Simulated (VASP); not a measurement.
# YHg2 (P6/mmm) in VASP: a series of runs

YHg2 is run at these levels: PBEsol; tasks: electric field gradients, single point.

All numbers are computed with VASP 6.6.1; they aren't measurements. Logs are shortened: lines on timing, memory, paths and dates and some standing lists are left out, and cuts for length are marked.

### 1 The cell of the first run

It takes space group P6/mmm (No. 191, hexagonal). The conventional cell has a = 4.771 Å, b = 4.771 Å, c = 3.536 Å, α = 90.00°, β = 90.00°, γ = 120.00°. Y (site symmetry 6/mmm) has 12 Hg at 3.27 Å and 2 Y at 3.54 Å within 4.3 Å. Hg (site symmetry -6m2) has 5 Hg at 2.75 to 3.54 Å and 6 Y at 3.27 Å within 3.6 Å.

### 2 Electric field gradients, PBEsol

The input, INCAR:

```
PREC     = Accurate       # precision mode
ENCUT    = 520            # plane-wave cutoff, eV
EDIFF    = 1E-8           # SCF threshold, eV
ISMEAR   = -1             # smearing method
SIGMA    = 0.03           # smearing width, eV
LREAL    = F              # projectors in reciprocal space
LASPH    = T              # aspherical terms in the spheres
NELM     = 80             # most SCF steps
ALGO     = Normal         # electronic algorithm
ISIF     = 2              # what is computed and relaxed
LWAVE    = F              # write WAVECAR
LCHARG   = F              # write CHGCAR
GGA      = PS             # functional
LEFG     = T            
NBANDS   = 24             # bands
```

The input, KPOINTS:

```
Automatic mesh
0
Gamma
  10 10 12
```

The input, POSCAR:

```
YHg2
1.0
    4.7710012118      0.0000000000      0.0000000000
   -2.3855006059      4.1318082509      0.0000000000
    0.0000000000      0.0000000000      3.5360000000
Y Hg
1 2
Direct
    0.0000000000      0.0000000000      0.0000000000
    0.3333333333      0.6666666667      0.5000000000
    0.6666666667      0.3333333333      0.5000000000
```

Potentials or basis: VASP PAW PBE potentials, release 64 (Y_sv, Hg).

On the command line:

```console
cat potpaw_PBE.64/Y_sv/POTCAR potpaw_PBE.64/Hg/POTCAR > POTCAR
mpirun -np 1 vasp_std > vasp.out
```

OUTCAR:

```text
PREC = Accurate
   ENCUT = 520
   EDIFF = 1E-8
   ISMEAR = -1
   LREAL = F
   LASPH = T
   NELM = 80
   ISIF = 2
   GGA = PS

 ion  position               nearest neighbor table
   1  0.000  0.000  0.000-   2 3.27   3 3.27   2 3.27   3 3.27   2 3.27   2 3.27   3 3.27   3 3.27
                             3 3.27   3 3.27   2 3.27   2 3.27
   2  0.333  0.667  0.500-   3 2.75   3 2.75   3 2.75   1 3.27   1 3.27   1 3.27   1 3.27   1 3.27
                             1 3.27
   3  0.667  0.333  0.500-   2 2.75   2 2.75   2 2.75   1 3.27   1 3.27   1 3.27   1 3.27   1 3.27
                             1 3.27

  LATTYP: Found a hexagonal cell.
 ALAT       =     4.7710012118
 C/A-ratio  =     0.7411442259

  Lattice vectors:

 A1 = (   4.7710012118,   0.0000000000,   0.0000000000)
 A2 = (  -2.3855006059,   4.1318082509,   0.0000000000)
 A3 = (   0.0000000000,   0.0000000000,   3.5360000000)

Analysis of symmetry for initial positions (statically):
=====================================================================
 Subroutine PRICEL returns:
 Original cell was already a primitive cell.

 Routine SETGRP: Setting up the symmetry group for a
 hexagonal supercell.

 Subroutine GETGRP returns: Found 24 space group operations
 (whereof 24 operations were pure point group operations)
 out of a pool of 24 trial point group operations.

The static configuration has the point symmetry D_6h.

Analysis of symmetry for dynamics (positions and initial velocities):
=====================================================================
 Subroutine PRICEL returns:
 Original cell was already a primitive cell.

 Routine SETGRP: Setting up the symmetry group for a
 hexagonal supercell.

 Subroutine GETGRP returns: Found 24 space group operations
 (whereof 24 operations were pure point group operations)
 out of a pool of 24 trial point group operations.

The dynamic configuration has the point symmetry D_6h.

 Subroutine INISYM returns: Found 24 space group operations
 (whereof 24 operations are pure point group operations),
 and found     1 'primitive' translations

----------------------------------------------------------------------------------------

                                     Primitive cell

  volume of cell :      69.7047

  direct lattice vectors                    reciprocal lattice vectors
     4.771001212  0.000000000  0.000000000     0.209599611  0.121012392  0.000000000
    -2.385500606  4.131808251  0.000000000     0.000000000  0.242024784  0.000000000
     0.000000000  0.000000000  3.536000000     0.000000000  0.000000000  0.282805430

  length of vectors
     4.771001212  4.771001212  3.536000000     0.242024784  0.242024784  0.282805430

  position of ions in fractional coordinates (direct lattice)
     0.000000000  0.000000000  0.000000000
     0.333333333  0.666666667  0.500000000
     0.666666667  0.333333333  0.500000000

  ion indices of the primitive-cell ions
   primitive index   ion index
                 1           1
                 2           2
                 3           3

----------------------------------------------------------------------------------------

 KPOINTS: Automatic mesh

Automatic generation of k-mesh.
 Grid dimensions read from file:
 generate k-points for:   10   10   12

 Generating k-lattice:

  Cartesian coordinates                     Fractional coordinates (reciprocal lattice)
     0.020959961  0.012101239  0.000000000     0.100000000  0.000000000  0.000000000
     0.000000000  0.024202478  0.000000000     0.000000000  0.100000000  0.000000000
     0.000000000  0.000000000  0.023567119     0.000000000  0.000000000  0.083333333

  Length of vectors
     0.024202478  0.024202478  0.023567119

  Shift w.r.t. Gamma in fractional coordinates (k-lattice)
     0.000000000  0.000000000  0.000000000

 Subroutine IBZKPT returns following result:
 ===========================================

 Found     98 irreducible k-points:

 Following reciprocal coordinates:
            Coordinates               Weight
  0.000000  0.000000  0.000000      1.000000
  0.100000  0.000000  0.000000      6.000000
  0.200000  0.000000  0.000000      6.000000
  0.300000  0.000000  0.000000      6.000000
  0.400000  0.000000  0.000000      6.000000
  0.500000  0.000000  0.000000      3.000000
[... 16 lines left out ...]
  0.300000  0.100000  0.083333     24.000000
  0.400000  0.100000  0.083333     24.000000
 [... further k-points ...]
   k-points           NKPTS =     98   k-points in BZ     NKDIM =     98   number of bands    NBANDS=     24
   number of dos      NEDOS =    301   number of ions     NIONS =      3
   total plane-waves  NPLWV =  36288
   dimension x,y,z NGX =    36 NGY =   36 NGZ =   28
   dimension x,y,z NGXF=    72 NGYF=   72 NGZF=   56
   ions per type =               1   2
   NGX,Y,Z   is equivalent  to a cutoff of  12.54, 12.54, 13.16 a.u.
   NGXF,Y,Z  is equivalent  to a cutoff of  25.09, 25.09, 26.33 a.u.
 SYSTEM =  unknown system
   PREC   = accura    normal or accurate (medium, high low for compatibility)
   ISTART =      0    job   : 0-new  1-cont  2-samecut
   ICHARG =      2    charge: 1-file 2-atom 10-const
   ISPIN  =      1    spin polarized calculation?
   LNONCOLLINEAR =      F non collinear calculations
   LSORBIT =      F    spin-orbit coupling
   LASPH  =      T    aspherical Exc in radial PAW
   ENCUT  =  520.0 eV  38.22 Ry    6.18 a.u.   8.87  8.87  6.57*2*pi/ulx,y,z
   NELM   =     80;   NELMIN=  2; NELMDL= -5     # of ELM steps
   EDIFF  = 0.1E-07   stopping-criterion for ELM
   LREAL  =      F    real-space projection
   EDIFFG = 0.1E-06   stopping-criterion for IOM
   NSW    =      0    number of steps for IOM
   IBRION =     -1    ionic relax: 0-MD 1-quasi-New 2-CG
   NFREE  =      0    steps in history (QN), initial steepest desc. (CG)
   ISIF   =      2    stress and relaxation
   ISYM   =      2    0-nonsym 1-usesym 2-fastsym
   POTIM  = 0.5000    time-step for ionic-motion
   TEBEG  =    0.0;   TEEND  =   0.0 temperature during run
   PSTRESS=    0.0 pullay stress
   NELECT =      35.0000    total number of electrons
   NUPDOWN=      -1.0000    fix difference up-down
   EMIN   =  10.00;   EMAX   =-10.00  energy-range for DOS
   EFERMI =   0.00;   METHOD = LEGACY
   ISMEAR =    -1;   SIGMA  =   0.03  broadening in eV -4-tet -1-fermi 0-gaus
   EFERMI_NEDOS =   21; number of points for ismear=-14 and -15
   IALGO  =     38    algorithm
   IMIX   =      4    mixing-type and parameters
     AMIX     =   0.40;   BMIX     =  1.00
     AMIX_MAG =   1.60;   BMIX_MAG =  1.00
  volume/ion in A,a.u.               =      23.23       156.80
  Fermi-wavevector in a.u.,A,eV,Ry     =   1.301198  2.458908 23.036260  1.693117
  Thomas-Fermi vector in A             =   2.432348
   LORBIT       =      0    0 simple, 1 ext, 2 COOP (PROOUT), +10 PAW based schemes
   GGA     = PS    functional components
   LHFCALC =     F    Hartree Fock is set to
   AEXX    =    0.0000 exact exchange contribution
   IVDW    =     0    specifies the selected vdW correction
   LEPSILON=     F    determine dielectric tensor
   LRPA    =     F    only Hartree local field effects (RPA)
 non-spin polarized calculation
  energy-cutoff  :      520.00
  volume of cell :       69.70
 maximum number of plane-waves:      1896
 NGX is ok and might be reduce to    36
   NGX = 17   NGY = 17   NGZ = 13

 number of electron      35.0000008 magnetization

 Free energy of the ion-electron system (eV)
  ---------------------------------------------------
  ext. energy  EPLUGINS =         0.00000000
  ---------------------------------------------------
  free energy    TOTEN  =        -9.54818597 eV

  energy without entropy =       -9.54260080  energy(sigma->0) =       -9.54539339

 E-fermi :   3.9802     XC(G=0): -11.0937

 val. band max:        3.9769769382   @ k =   0.4000   0.1000   0.3333
 cond. band min:       3.9964875096   @ k =   0.2000   0.0000   0.0833
 fundamental gap:      0.0195105715
 Fermi energy:         3.9802478082

 k-point     1 :       0.0000    0.0000    0.0000
  band No.  band energies     occupation
      1     -39.1944      2.00000
      2     -19.2012      2.00000
      3     -19.2012      2.00000
      4     -19.0275      2.00000
      5      -5.3496      2.00000
      6      -4.1426      2.00000
[... 16 lines left out ...]
     23       8.7524      0.00000
     24       8.7524      0.00000
[... 598 lines left out ...]
      2     -19.2279      2.00000
      3     -19.2048      2.00000
      4     -19.0525      2.00000
      5      -4.7487      2.00000
      6      -4.4126      2.00000
[... 16 lines left out ...]
     23       9.1676      0.00000
     24      11.6964      0.00000

 [... further k-points ...]
[... 5 lines left out ...]
  --------------------------------------------------------------------------------------
  -------------------------------------------------------------------------------------
  Total        0.8675822      0.8675822     -0.7096102      0.0000000     -0.0000000      0.0000000
  in kB       19.9415665     19.9415665    -16.3105462      0.0000000     -0.0000000      0.0000000
  external PRESSURE =       7.8575290 kB  Pullay stress =       0.0000000 kB

 VOLUME and BASIS-vectors are now :
 -----------------------------------------------------------------------------
  energy-cutoff  :      520.00
  volume of cell :       69.70
      direct lattice vectors                 reciprocal lattice vectors
     4.771001212  0.000000000  0.000000000     0.209599611  0.121012392  0.000000000
    -2.385500606  4.131808251  0.000000000     0.000000000  0.242024784  0.000000000
     0.000000000  0.000000000  3.536000000     0.000000000  0.000000000  0.282805430

 POSITION                                       TOTAL-FORCE (eV/Angst)
 -----------------------------------------------------------------------------------
      0.00000      0.00000      0.00000         0.000000     -0.000000     -0.000000
     -0.00000      2.75454      1.76800        -0.000000     -0.000000      0.000000
      2.38550      1.37727      1.76800         0.000000      0.000000     -0.000000
 -----------------------------------------------------------------------------------
    total drift:                                0.000000     -0.000000     -0.000000

  FREE ENERGIE OF THE ION-ELECTRON SYSTEM (eV)
  ---------------------------------------------------
  free  energy   TOTEN  =        -9.5481859748 eV

  energy  without entropy=       -9.5426007964  energy(sigma->0) =       -9.54539339

 Electric field gradients (V/A^2)
---------------------------------------------------------------------
 ion       V_xx      V_yy      V_zz      V_xy      V_xz      V_yz
---------------------------------------------------------------------
   1       7.558     7.558   -15.117     0.000     0.000     0.000
   2    -179.575  -179.576   359.151    -0.001     0.000    -0.000
   3    -179.575  -179.576   359.151    -0.001     0.000    -0.000
---------------------------------------------------------------------

 Electric field gradients after diagonalization (V/A^2)
 (convention: |V_zz| > |V_xx| > |V_yy|)
----------------------------------------------------------------------
 ion       V_xx      V_yy      V_zz     asymmetry (V_yy - V_xx)/ V_zz
----------------------------------------------------------------------
   1       7.559     7.558   -15.117       0.000
   2    -179.576  -179.574   359.151       0.000
   3    -179.576  -179.574   359.151       0.000
----------------------------------------------------------------------

           NMR quadrupolar parameters

 Cq : quadrupolar parameter    Cq=e*Q*V_zz/h
 eta: asymmetry parameters     (V_yy - V_xx)/ V_zz
 Q  : nuclear electric quadrupole moment in mb (millibarn)
----------------------------------------------------------------------
 ion       Cq(MHz)       eta       Q (mb)
----------------------------------------------------------------------
   1      -0.037       0.000       1.000
   2       0.868       0.000       1.000
   3       0.868       0.000       1.000
----------------------------------------------------------------------
```

Wall time 94 s (1 thread of AMD EPYC 9R45 (Zen 5), shared host); peak memory 0.28 GiB.

Results:

- Free energy: -9.5482 eV
- Pressure: 0.8 GPa
- Band gap on the k mesh: zero (an odd number of electrons rules out a gap without spin polarisation)
- Largest electric field gradient by atom: Y -15.1; Hg +359.2 V/Å²

Electric field gradients, principal values (V/Å²):
```
atom     least    middle  greatest (by size)
 1 Y     7.558     7.559             -15.117
2 Hg  -179.574  -179.576             359.151
3 Hg  -179.574  -179.576             359.151
```

Caveat: without QUAD_EFG the Cq values of the log hold for a quadrupole moment of 1 mb, not for the nuclei; the PAW data sets were made with another functional, which shifts forces and pressure a little; spin-orbit coupling is left out, which moves the levels of the heavy elements.

### 3 Single point, PBEsol

POSCAR is that of step 2.

The input, INCAR.step1:

```
PREC = Accurate
ENCUT = 520
EDIFF = 1E-6
ISMEAR = -1
SIGMA = 0.03
LREAL = F
LASPH = T
NELM = 100
ALGO = Normal
ISIF = 2
LWAVE = F
LCHARG = T
LMAXMIX = 4
GGA = PS
NBANDS = 24
```

The input, KPOINTS.step1:

```
regular mesh
0
Gamma
  10 10 12
```

The input, INCAR.step2:

```
PREC = Accurate
ENCUT = 520
EDIFF = 1E-6
ISMEAR = -5
SIGMA = 0.03
LREAL = F
LASPH = T
NELM = 100
ALGO = Normal
ISIF = 2
LWAVE = F
LCHARG = F
LMAXMIX = 4
GGA = PS
LORBIT = 11
NBANDS = 24
NEDOS = 2001
ICHARG = 11
```

The input, KPOINTS.step2:

```
regular mesh
0
Gamma
  15 15 18
```

Potentials or basis: VASP PAW PBE potentials, release 64 (Y_sv, Hg).

On the command line:

```console
cat potpaw_PBE.64/Y_sv/POTCAR potpaw_PBE.64/Hg/POTCAR > POTCAR
cp INCAR.step1 INCAR
cp KPOINTS.step1 KPOINTS
mpirun -np 1 vasp_std > vasp.out
cp INCAR.step2 INCAR
cp KPOINTS.step2 KPOINTS
mpirun -np 1 vasp_std > vasp.out
```

Wall time 3.4 min (1 thread of AMD EPYC 9R45 (Zen 5), shared host); peak memory 0.51 GiB.

The run converged. Its results:

```yaml
Valence_electrons_inside_the_program's_atomic_spheres: Y 9.38; Hg 10.62
```

Levels at points of the mesh, in eV from the Fermi level:
```csv
k point,band 13,band 14,band 15,band 16,band 17,band 18,band 19,band 20,band 21,band 22
"(0.00, 0.00, 0.00)",-7.23,-6.81,-6.81,-0.86,-0.86,-0.10,0.69,3.23,3.23,4.50
"(0.00, 0.00, 0.50)",-6.94,-6.34,-5.34,-3.65,1.10,1.10,2.28,2.28,2.97,3.22
```

Caveat: the PAW data sets were made with another functional, which shifts forces and pressure a little; spin-orbit coupling is left out, which moves the levels of the heavy elements.

[end of part 1 of 2]
